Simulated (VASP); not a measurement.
# MgSc2Se4: structure and properties in VASP, part 8 of 8

What structure does MgSc2Se4 take at this level, and what are its properties? The start is a computed cell from the Materials Project.

VASP 6.6.1; PBEsol; plane waves and PAW (Mg, Sc_sv, Se).

So far. Step 14 (Volume scan with PBEsol, volume scale 1.04): The run ends at a pressure of -2.42 GPa, with forces up to 0.15 eV/Å.

## 15. Volume scan with PBEsol, volume scale 1.06

A prediction first. A parabola through the 6 pressures of evenly scaled cells so far, P = -0.01 -66.9 t +142 t² GPa with t = ln(V/V₁) and V₁ the volume at scale 1, gives -3.43 GPa at t = +0.0583.

File INCAR:

```
SYSTEM = MgSc2Se4
PREC = Accurate
ENCUT = 400
EDIFF = 1E-06
NELM = 100
ISMEAR = 0
SIGMA = 0.05
LREAL = .FALSE.
ALGO = Normal
GGA = PS
NBANDS = 62
LASPH = .TRUE.
LORBIT = 11
LWAVE = .FALSE.
LCHARG = .FALSE.
KPAR = 8
ISIF = 2
```

File POSCAR:

```
MgSc2Se4
1.0
    0.0000000000      5.6568080374      5.6568080374
    5.6568080374      0.0000000000      5.6568080374
    5.6568080374      5.6568080374      0.0000000000
Mg Sc Se
2 4 8
Direct
    0.2500000000      0.2500000000      0.2500000000
    0.0000000000      0.0000000000      0.0000000000
    0.1250000000      0.6250000000      0.6250000000
    0.6250000000      0.1250000000      0.6250000000
    0.6250000000      0.6250000000      0.1250000000
    0.6250000000      0.6250000000      0.6250000000
    0.8515504643      0.3828165152      0.3828165152
    0.3828165152      0.8515504643      0.3828165152
    0.3828165152      0.3828165152      0.8515504643
    0.3828165152      0.3828165152      0.3828165152
    0.3984495357      0.8671834848      0.8671834848
    0.8671834848      0.3984495357      0.8671834848
    0.8671834848      0.8671834848      0.3984495357
    0.8671834848      0.8671834848      0.8671834848
```

File KPOINTS:

```
Automatic mesh
0
Gamma
4 4 4
0 0 0
```

PAW data sets: Mg, Sc_sv and Se (PBE family, release 64).

Started as:

```sh
$ mpirun -np 8 vasp_std
```

The program printed:

```text
[... set-up lines as in an earlier step ...]
 entering main loop
       N       E                     dE             d eps       ncg     rms          rms(c)
DAV:   1     0.120598531277E+04    0.12060E+04   -0.34406E+04  1096   0.113E+03
DAV:   2     0.102144706734E+03   -0.11038E+04   -0.10766E+04  1200   0.468E+02
DAV:   3    -0.798017967906E+02   -0.18195E+03   -0.17211E+03  1672   0.176E+02
DAV:   4    -0.919831487115E+02   -0.12181E+02   -0.12099E+02  1600   0.541E+01
[...]
DAV:  16    -0.824246557709E+02   -0.72436E-06   -0.17679E-05  1328   0.163E-02    0.241E-02
DAV:  17    -0.824246544797E+02    0.12912E-05   -0.35779E-06  1048   0.811E-03    0.643E-03
DAV:  18    -0.824246545926E+02   -0.11281E-06   -0.43972E-07   698   0.495E-03
   1 F= -.82424655E+02 E0= -.82424655E+02  d E =-.141967E-13
```

Run time: 83 s. Hardware: 8 MPI ranks of AMD EPYC 7R43, shared host; peak memory 3.2 GiB; 11 min of CPU time.

From OUTCAR (step 15):

```text
  Total       -7.7942592     -7.7942592     -7.7942592      0.0000000      0.0000000      0.0000000
  in kB      -34.4938053    -34.4938053    -34.4938053      0.0000000      0.0000000      0.0000000
  external PRESSURE =     -34.4938053 kB  Pullay stress =       0.0000000 kB

 POSITION                                       TOTAL-FORCE (eV/Angst)
 -----------------------------------------------------------------------------------
      2.82840      2.82840      2.82840         0.000000      0.000000      0.000000
      0.00000      0.00000      0.00000         0.000000      0.000000      0.000000
      7.07101      4.24261      4.24261         0.000000      0.000000      0.000000
      4.24261      7.07101      4.24261         0.000000      0.000000      0.000000
      4.24261      4.24261      7.07101         0.000000      0.000000      0.000000
      7.07101      7.07101      7.07101         0.000000      0.000000      0.000000
      4.33104      6.98258      6.98258         0.121018     -0.121018     -0.121018
      6.98258      4.33104      6.98258        -0.121018      0.121018     -0.121018
      6.98258      6.98258      4.33104        -0.121018     -0.121018      0.121018
      4.33104      4.33104      4.33104         0.121018      0.121018      0.121018
      9.81098      7.15944      7.15944        -0.121018      0.121018      0.121018
      7.15944      9.81098      7.15944         0.121018     -0.121018      0.121018
      7.15944      7.15944      9.81098         0.121018      0.121018     -0.121018
      9.81098      9.81098      9.81098        -0.121018     -0.121018     -0.121018
 -----------------------------------------------------------------------------------
    total drift:                               -0.000000     -0.000000      0.000000

  FREE ENERGIE OF THE ION-ELECTRON SYSTEM (eV)
  ---------------------------------------------------
  free  energy   TOTEN  =       -82.4246545926 eV

  energy  without entropy=      -82.4246545926  energy(sigma->0) =      -82.42465459

[... 1 part as in an earlier step ...]

[... 2 further parts left out ...]
[key lines of the parts left out:]
E-fermi :   2.2550
```

The pressure falls from -2.42 to -3.45 GPa. The parabola predicted -3.43 GPa, +0.02 GPa off.

## 16. The series together

Times are for 8 MPI ranks of AMD EPYC 7R43, shared host. The runs compared:

| no. | volume scale | energy above the lowest point (meV/atom) | pressure (GPa) | gap on the k-mesh (eV) | time | memory (GiB) |
| --- | --- | --- | --- | --- | --- | --- |
| 1 | 0.94 | 20.82 | 4.671 | 0.9156 | 38 s | 3.0 |
| 2 | 0.96 | 9.06 | 2.953 | 0.9444 | 43 s | 3.0 |
| 3 | 0.98 | 2.28 | 1.390 | 0.9704 | 47 s | 3.4 |
| 4 | 1 | 0 | -0.007924 | 0.9929 | 50 s | 3.2 |
| 5 | 1.02 | 1.78 | -1.283 | 1.013 | 50 s | 3.2 |
| 6 | 1.04 | 7.27 | -2.422 | 1.031 | 70 s | 3.2 |
| 7 | 1.06 | 16.03 | -3.449 | 1.045 | 83 s | 3.2 |

## 17. Fit for PBEsol

This step: Birch-Murnaghan fit, PBEsol; plane waves and PAW (VASP 6.6.1).

No new run; the numbers come from the runs before.

Numbers from this step:

```
pressure derivative of the bulk modulus : 4.084
r.m.s. error of the fit                 : 5.78e-6 eV/atom
minimum inside the sampled range        : yes
bulk modulus                            : 66.46 GPa
equilibrium volume of the fit           : 24.42 Å³/atom
```

Table of energy above the fitted minimum by volume:

| volume (Å³/atom) | energy above the fitted minimum (eV/atom) |
| --- | --- |
| 22.93 | 0.0208 |
| 23.42 | 0.00906 |
| 23.91 | 0.00228 |
| 24.40 | 6.3e-7 |
| 24.88 | 0.00178 |
| 25.37 | 0.00727 |
| 25.86 | 0.0160 |

The fitted volume lies +0.09 % from the relaxed one. The atoms bear forces along the scan, since they were held; freeing them would lower the modulus.

## 18. Results

```json
{"relaxed volume": "24.40 Å³/atom", "relaxed conventional cell a, b, c": "11.096, 11.096, 11.096 Å", "space group after relaxing, within 0.02 Å": "Fd-3m (No. 227)", "band gap": "0.993 eV, direct", "gap among the points of the DOS mesh alone, an upper bound": "0.994 eV", "largest field gradient Vzz": "37.95 V/Å² on Se7", "strongest peak of ε2, mean over directions": "4.43 eV", "ε1 at zero frequency, no local fields, mean": "8.65", "bulk modulus from the fit": "66.5 GPa", "volume from the fit": "24.4 Å³/atom"}
```

What this shows: With PBEsol, MgSc2Se4 relaxes to 24.40 Å³/atom in space group Fd-3m (held by the symmetry of the run), has a direct gap of 0.993 eV and has a bulk modulus of 66.5 GPa at fixed shape and positions, an upper bound. Bands along the symmetry lines (PBEsol): The path shows a direct gap of 0.99 eV (valence top at Γ, conduction bottom at Γ). Semilocal functionals usually underestimate gaps. Spin-orbit coupling is left out; it would split some degenerate bands. No search among competing phases was made, and a listed structure need not be the one stable at ambient conditions. All values are for a static lattice at zero temperature.

[Lines on the potential files, build, host, timing and source positions are cut from VASP's logs without a mark.]

[Logs are printed without paths, hosts, clocks, repeated set-up lines and the standing remarks that a program may print on its own settings, such as how far it seeks lower states.]

[Hosts, paths, dates, database ids (printed as entryN), source tags and the programs' standing remarks are cut or masked in the printed files.]

[A measured line is paired with the nearest computed mode of its activity, which favours agreement.]

[In band tables of VASP the shares of atoms and orbitals are scaled to a sum of 1 inside the atoms' spheres.]
